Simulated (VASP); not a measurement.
# DySi2Rh3 (P6/mmm) in VASP: single point with r2SCAN+U

Aim: the single point of DySi2Rh3 with r2SCAN+U.

Everything below comes from runs of VASP 6.6.1. Logs are shortened: lines on timing, memory, paths and dates and some standing lists are left out, and cuts for length are marked.

**1. Starting point**

Symmetry: P6/mmm, No. 191, hexagonal system. The conventional cell has a = 5.486 Å, b = 5.486 Å, c = 3.541 Å, α = 90.00°, β = 90.00°, γ = 120.00°. Si (site symmetry -6m2) is surrounded by 6 Rh at 2.38 Å. Dy (site symmetry 6/mmm) is surrounded by 6 Si at 3.17 Å and 12 Rh at 3.26 Å and 2 Dy at 3.54 Å. Rh (site symmetry mmm) has 4 Si at 2.38 Å as nearest neighbours.

**2. Single point, r2SCAN+U, collinear spin, typed start**

Input file POSCAR:

```
DySi2Rh3
1.0
    5.4860020100      0.0000000000      0.0000000000
   -2.7430010000      4.7510171000      0.0000000000
    0.0000000000      0.0000000000      3.5410000000
Si Dy Rh
2 1 3
Direct
    0.3333333300      0.6666666700      0.0000000000
    0.6666666700      0.3333333300      0.0000000000
    0.0000000000      0.0000000000      0.0000000000
    0.5000000000      0.0000000000      0.5000000000
    0.5000000000      0.5000000000      0.5000000000
    0.0000000000      0.5000000000      0.5000000000
```

Input file INCAR.step1:

```
  PREC = Accurate
  ENCUT = 520
  ISMEAR = -1
  SIGMA = 0.05
  LREAL = False
  LASPH = True
  NELM = 150
  ISPIN = 2
  MAGMOM = 0 0 5 1 1 1
  LMAXMIX = 6
  LDAU = True
  LDAUTYPE = 2
  LDAUL = -1 3 -1
  LDAUU = 0 3.1 0
  LDAUJ = 0 0 0
  NBANDS = 50
  GGA = PE
  ALGO = Normal
  EDIFF = 1E-4
  LWAVE = True
  LCHARG = False
```

Input file INCAR.step2:

```
  PREC = Accurate
  ENCUT = 520
  EDIFF = 1E-7
  ISMEAR = -1
  SIGMA = 0.05
  LREAL = False
  LASPH = True
  NELM = 150
  ALGO = Normal
  ISIF = 2
  LWAVE = False
  LCHARG = True
  ISPIN = 2
  MAGMOM = 0 0 5 1 1 1
  LORBIT = 11
  LMAXMIX = 6
  LDAU = True
  LDAUTYPE = 2
  LDAUL = -1 3 -1
  LDAUU = 0 3.1 0
  LDAUJ = 0 0 0
  LDAUPRINT = 1
  METAGGA = R2SCAN
  LMIXTAU = True
  LELF = True
  LVHAR = True
  NBANDS = 50
  ISTART = 1
```

Input file KPOINTS:

```
Automatic mesh
0
Gamma
  4 4 6
```

Potentials or basis: VASP PAW PBE potentials, release 64 (Si, Dy, Rh_pv).

The run is started by

```bash
cat potpaw_PBE.64/Si/POTCAR potpaw_PBE.64/Dy/POTCAR potpaw_PBE.64/Rh_pv/POTCAR > POTCAR
cp INCAR.step1 INCAR
mpirun -np 1 vasp_std > vasp.out
cp INCAR.step2 INCAR
mpirun -np 1 vasp_std > vasp.out
```

OUTCAR:

```text
PREC = Accurate
   ENCUT = 520
   EDIFF = 1E-7
   ISMEAR = -1
   LREAL = False
   LASPH = True
   NELM = 150
   ISIF = 2
   ISPIN = 2
   LORBIT = 11
   METAGGA = R2SCAN
   ISTART = 1

 ion  position               nearest neighbor table
   1  0.333  0.667  0.000-   4 2.38   4 2.38   6 2.38   6 2.38   5 2.38   5 2.38   3 3.17   3 3.17
                             3 3.17
   2  0.667  0.333  0.000-   4 2.38   4 2.38   6 2.38   6 2.38   5 2.38   5 2.38   3 3.17   3 3.17
                             3 3.17
   3  0.000  0.000  0.000-   1 3.17   2 3.17   1 3.17   2 3.17   2 3.17   1 3.17   6 3.26   6 3.26
                             6 3.26   6 3.26   5 3.26   5 3.26   5 3.26   5 3.26   4 3.26   4 3.26
   4  0.500  0.000  0.500-   1 2.38   2 2.38   1 2.38   2 2.38   5 2.74   5 2.74   6 2.74   6 2.74
                             3 3.26   3 3.26   3 3.26   3 3.26
   5  0.500  0.500  0.500-   1 2.38   2 2.38   1 2.38   2 2.38   4 2.74   4 2.74   6 2.74   6 2.74
                             3 3.26   3 3.26   3 3.26   3 3.26
   6  0.000  0.500  0.500-   1 2.38   2 2.38   1 2.38   2 2.38   4 2.74   4 2.74   5 2.74   5 2.74
                             3 3.26   3 3.26   3 3.26   3 3.26

  LATTYP: Found a hexagonal cell.
 ALAT       =     5.4860020100
 C/A-ratio  =     0.6454609374

  Lattice vectors:

 A1 = (   5.4860020100,   0.0000000000,   0.0000000000)
 A2 = (  -2.7430010000,   4.7510171000,   0.0000000000)
 A3 = (   0.0000000000,   0.0000000000,   3.5410000000)

Analysis of symmetry for initial positions (statically):
=====================================================================
 Subroutine PRICEL returns:
 Original cell was already a primitive cell.

 Routine SETGRP: Setting up the symmetry group for a
 hexagonal supercell.

 Subroutine GETGRP returns: Found 24 space group operations
 (whereof 24 operations were pure point group operations)
 out of a pool of 24 trial point group operations.

The static configuration has the point symmetry D_6h.

Analysis of symmetry for dynamics (positions and initial velocities):
=====================================================================
 Subroutine PRICEL returns:
 Original cell was already a primitive cell.

 Routine SETGRP: Setting up the symmetry group for a
 hexagonal supercell.

 Subroutine GETGRP returns: Found 24 space group operations
 (whereof 24 operations were pure point group operations)
 out of a pool of 24 trial point group operations.

The dynamic configuration has the point symmetry D_6h.

Analysis of structural, dynamic, and magnetic symmetry:
=====================================================================
 Subroutine PRICEL returns:
 Original cell was already a primitive cell.

 Routine SETGRP: Setting up the symmetry group for a
 hexagonal supercell.

 Subroutine GETGRP returns: Found 24 space group operations
 (whereof 24 operations were pure point group operations)
 out of a pool of 24 trial point group operations.

The overall configuration has the point symmetry D_6h.

[... 160 lines left out ...]
 -0.0000 -0.0000 -0.0000 -0.0000 -0.0000  0.0243 -0.0000
  0.0000 -0.0000  0.0000  0.0000 -0.0000 -0.0000  0.0061

 occupancies and eigenvectors

  o =  0.0042  v =  0.0000  0.0000  0.0000  0.0000  0.0000  0.0000  0.0000 -0.0000 -0.0000 -0.9384  0.0000  0.3455 -0.0000  0.0000      0.0000  0.0000  0.0000  0.0000  0.0000  0.0000  0.0000  0.0000  0.0000  0.0000  0.0000  0.0000  0.0000  0.0000
  o =  0.0042  v =  0.0000  0.0000  0.0000  0.0000  0.0000  0.0000  0.0000  0.0000 -0.0000  0.3455  0.0000  0.9384 -0.0000  0.0000      0.0000  0.0000  0.0000  0.0000  0.0000  0.0000  0.0000  0.0000  0.0000  0.0000  0.0000  0.0000  0.0000  0.0000
  o =  0.0061  v =  0.0000  0.0000  0.0000  0.0000  0.0000  0.0000  0.0000  0.0000  0.0000 -0.0000  0.0000  0.0000 -0.0000 -1.0000      0.0000  0.0000  0.0000  0.0000  0.0000  0.0000  0.0000  0.0000  0.0000  0.0000  0.0000  0.0000  0.0000  0.0000
  o =  0.0243  v =  0.0000  0.0000  0.0000  0.0000  0.0000  0.0000  0.0000 -0.0000 -0.9997  0.0000 -0.0000 -0.0000 -0.0264 -0.0000      0.0000  0.0000  0.0000  0.0000  0.0000  0.0000  0.0000  0.0000  0.0000  0.0000  0.0000  0.0000  0.0000  0.0000
  o =  0.0243  v =  0.0000  0.0000  0.0000  0.0000  0.0000  0.0000  0.0000  0.0000 -0.0264 -0.0000  0.0000  0.0000  0.9997  0.0000      0.0000  0.0000  0.0000  0.0000  0.0000  0.0000  0.0000  0.0000  0.0000  0.0000  0.0000  0.0000  0.0000  0.0000
  o =  0.9911  v =  0.0000  0.0000  0.0000  0.0000  0.0000  0.0000  0.0000 -0.0000 -0.0000  0.0000  1.0000 -0.0000 -0.0000 -0.0000      0.0000  0.0000  0.0000  0.0000  0.0000  0.0000  0.0000  0.0000  0.0000  0.0000  0.0000  0.0000  0.0000  0.0000
  o =  0.9913  v =  0.0000  0.0000  0.0000  0.0000  0.0000  0.0000  0.0000 -1.0000  0.0000  0.0000 -0.0000  0.0000  0.0000 -0.0000      0.0000  0.0000  0.0000  0.0000  0.0000  0.0000  0.0000  0.0000  0.0000  0.0000  0.0000  0.0000  0.0000  0.0000
  o =  0.9961  v =  0.0000 -0.0000 -0.0000 -1.0000  0.0000 -0.0000 -0.0000  0.0000  0.0000  0.0000  0.0000  0.0000  0.0000  0.0000      0.0000  0.0000  0.0000  0.0000  0.0000  0.0000  0.0000  0.0000  0.0000  0.0000  0.0000  0.0000  0.0000  0.0000
  o =  0.9964  v =  1.0000 -0.0000  0.0000  0.0000  0.0000 -0.0000  0.0000  0.0000  0.0000  0.0000  0.0000  0.0000  0.0000  0.0000      0.0000  0.0000  0.0000  0.0000  0.0000  0.0000  0.0000  0.0000  0.0000  0.0000  0.0000  0.0000  0.0000  0.0000
  o =  0.9979  v =  0.0000  0.0000 -0.9385  0.0000  0.3454  0.0000  0.0000  0.0000  0.0000  0.0000  0.0000  0.0000  0.0000  0.0000      0.0000  0.0000  0.0000  0.0000  0.0000  0.0000  0.0000  0.0000  0.0000  0.0000  0.0000  0.0000  0.0000  0.0000
  o =  0.9979  v = -0.0000  0.0000  0.3454  0.0000  0.9385 -0.0000  0.0000  0.0000  0.0000  0.0000  0.0000  0.0000  0.0000  0.0000      0.0000  0.0000  0.0000  0.0000  0.0000  0.0000  0.0000  0.0000  0.0000  0.0000  0.0000  0.0000  0.0000  0.0000
  o =  0.9982  v = -0.0000  0.0000  0.0000 -0.0000 -0.0000 -0.0000  1.0000  0.0000  0.0000  0.0000  0.0000  0.0000  0.0000  0.0000      0.0000  0.0000  0.0000  0.0000  0.0000  0.0000  0.0000  0.0000  0.0000  0.0000  0.0000  0.0000  0.0000  0.0000
  o =  0.9984  v =  0.0000 -0.2931 -0.0000 -0.0000  0.0000  0.9561  0.0000  0.0000  0.0000  0.0000  0.0000  0.0000  0.0000  0.0000      0.0000  0.0000  0.0000  0.0000  0.0000  0.0000  0.0000  0.0000  0.0000  0.0000  0.0000  0.0000  0.0000  0.0000
  o =  0.9984  v = -0.0000 -0.9561 -0.0000  0.0000  0.0000 -0.2931  0.0000  0.0000  0.0000  0.0000  0.0000  0.0000  0.0000  0.0000      0.0000  0.0000  0.0000  0.0000  0.0000  0.0000  0.0000  0.0000  0.0000  0.0000  0.0000  0.0000  0.0000  0.0000

 number of electron      72.9999988 magnetization       5.0944122

 Free energy of the ion-electron system (eV)
  ---------------------------------------------------
  ext. energy  EPLUGINS =         0.00000000
  ---------------------------------------------------
  free energy    TOTEN  =      -133.81280376 eV

  energy without entropy =     -133.78277594  energy(sigma->0) =     -133.79778985

 E-fermi :   9.6193     XC(G=0): -13.4976

 val. band max:        9.6090983828   @ k =   0.2500   0.0000   0.1667
 cond. band min:       9.6910366086   @ k =   0.2500   0.0000   0.1667
 fundamental gap:      0.0819382258
 Fermi energy:         9.6192960938

 spin component 1

 k-point     1 :       0.0000    0.0000    0.0000
  band No.  band energies     occupation
      1     -40.5177      1.00000
      2     -39.0488      1.00000
      3     -38.6773      1.00000
      4     -38.6694      1.00000
      5     -38.6694      1.00000
      6     -38.6153      1.00000
[... 805 lines left out ...]
     47      14.2996      0.00000
     48      16.0686      0.00000
 Fermi energy:         9.6192960938

 spin component 2

 k-point     1 :       0.0000    0.0000    0.0000
  band No.  band energies     occupation
      1     -39.0678      1.00000
      2     -38.6905      1.00000
      3     -38.6905      1.00000
      4     -38.6867      1.00000
      5     -38.6249      1.00000
      6     -38.6249      1.00000
[... 805 lines left out ...]
     47      14.8228      0.00000
     48      16.2874      0.00000
 [bands above 48 left out]

------------------------ aborting loop because EDIFF is reached ----------------------------------------

  FORCE on cell =-STRESS in cart. coord.  units (eV):
  Direction    XX          YY          ZZ          XY          YZ          ZX
  --------------------------------------------------------------------------------------
  -------------------------------------------------------------------------------------
  Total        2.7888661      2.7888661      7.1175697      0.0000000     -0.0000000      0.0000000
  in kB       48.4138656     48.4138655    123.5588415      0.0000001     -0.0000000      0.0000000
  external PRESSURE =      73.4621908 kB  Pullay stress =       0.0000000 kB

 VOLUME and BASIS-vectors are now :
 -----------------------------------------------------------------------------
  energy-cutoff  :      520.00
  volume of cell :       92.29
      direct lattice vectors                 reciprocal lattice vectors
     5.486002010  0.000000000  0.000000000     0.182282106  0.105240623  0.000000000
    -2.743001000  4.751017100  0.000000000     0.000000000  0.210481246  0.000000000
     0.000000000  0.000000000  3.541000000     0.000000000  0.000000000  0.282406100

 POSITION                                       TOTAL-FORCE (eV/Angst)
 -----------------------------------------------------------------------------------
     -0.00000      3.16734      0.00000        -0.000000      0.000000      0.000000
      2.74300      1.58367      0.00000         0.000000     -0.000000     -0.000000
      0.00000      0.00000      0.00000         0.000000     -0.000000      0.000000
      2.74300      0.00000      1.77050         0.000000     -0.000000      0.000000
      1.37150      2.37551      1.77050         0.000000     -0.000000      0.000000
     -1.37150      2.37551      1.77050         0.000000     -0.000000      0.000000
 -----------------------------------------------------------------------------------
    total drift:                                0.000000     -0.000000     -0.000000

  FREE ENERGIE OF THE ION-ELECTRON SYSTEM (eV)
  ---------------------------------------------------
  free  energy   TOTEN  =      -133.8128037613 eV

  energy  without entropy=     -133.7827759384  energy(sigma->0) =     -133.79778985

 total charge

# of ion       s       p       d       f       tot
--------------------------------------------------
    1        0.751   0.925   0.000   0.000   1.675
    2        0.751   0.925   0.000   0.000   1.675
    3        2.096   5.840   0.534   9.021  17.491
    4        0.426   6.361   7.312   0.000  14.098
    5        0.426   6.361   7.312   0.000  14.098
    6        0.426   6.361   7.312   0.000  14.098
--------------------------------------------------
tot          4.875  26.772  22.469   9.021  63.137

 magnetization (x)

# of ion       s       p       d       f       tot
--------------------------------------------------
    1       -0.001  -0.004   0.000   0.000  -0.005
    2       -0.001  -0.004   0.000   0.000  -0.005
    3        0.008  -0.083   0.061   4.935   4.921
    4       -0.000   0.003  -0.020   0.000  -0.017
    5       -0.000   0.003  -0.020   0.000  -0.017
    6       -0.000   0.003  -0.020   0.000  -0.017
--------------------------------------------------
tot          0.006  -0.082   0.002   4.935   4.861
```

It took 15 min on 1 thread of Intel Xeon 6975P-C (Granite Rapids), shared host; peak memory 0.35 GiB.

Results:

```yaml
Free_energy: -133.8128 eV
Pressure: 7.3 GPa
Band_gap_on_the_k_mesh: none (metal or under the smearing width)
Net_moment: 5.09 μB per cell
Site_moments: Si -0.01; Dy +4.92; Rh -0.02 μB
Valence_electrons_inside_the_program's_atomic_spheres: Si 1.68; Dy 17.49; Rh 14.10
```

Levels at points of the mesh, in eV from the Fermi level:
Spin up:
| k point | band 36 | band 37 | band 38 | band 39 | band 40 | band 41 | band 42 | band 43 |
| --- | --- | --- | --- | --- | --- | --- | --- | --- |
| (0.00, 0.00, 0.00) | -1.49 | -1.49 | -1.45 | -0.18 | 0.41 | 1.33 | 1.75 | 1.75 |
| (0.50, 0.00, 0.00) | -2.49 | -1.66 | -1.58 | 0.61 | 0.90 | 1.35 | 1.78 | 2.62 |
| (0.00, 0.00, 0.50) | -1.92 | -1.88 | -1.31 | -1.31 | -0.74 | -0.74 | 0.42 | 3.29 |
| (0.50, 0.00, 0.50) | -2.18 | -1.94 | -1.84 | -1.62 | -1.13 | 1.36 | 1.43 | 3.01 |
Spin down:
| k point | band 31 | band 32 | band 33 | band 34 | band 35 | band 36 | band 37 | band 38 |
| --- | --- | --- | --- | --- | --- | --- | --- | --- |
| (0.00, 0.00, 0.00) | -1.50 | -1.30 | -1.30 | -0.13 | 0.38 | 0.73 | 0.73 | 1.78 |
| (0.50, 0.00, 0.00) | -2.43 | -1.72 | -1.62 | 0.76 | 0.81 | 1.05 | 1.13 | 1.38 |
| (0.00, 0.00, 0.50) | -1.93 | -1.93 | -1.40 | -1.40 | -0.28 | -0.28 | 0.39 | 0.80 |
| (0.50, 0.00, 0.50) | -2.16 | -1.91 | -1.84 | -1.61 | -1.23 | 0.63 | 0.72 | 1.65 |

Eigenvalues of the final occupation matrices:
| site | spin | trace | eigenvalues |
| --- | --- | --- | --- |
| site 3 f | 1 | 6.98 | 1.00 1.00 1.00 1.00 1.00 1.00 1.00 |
| site 3 f | 2 | 2.05 | 0.00 0.00 0.01 0.02 0.02 0.99 0.99 |

Caveat: the magnetic or orbital state may not be the lowest; the PAW data sets were made with another functional, which shifts forces and pressure a little; spin-orbit coupling is left out, which moves the levels of the heavy elements. The state reached can hang on the start; a lower one may exist.
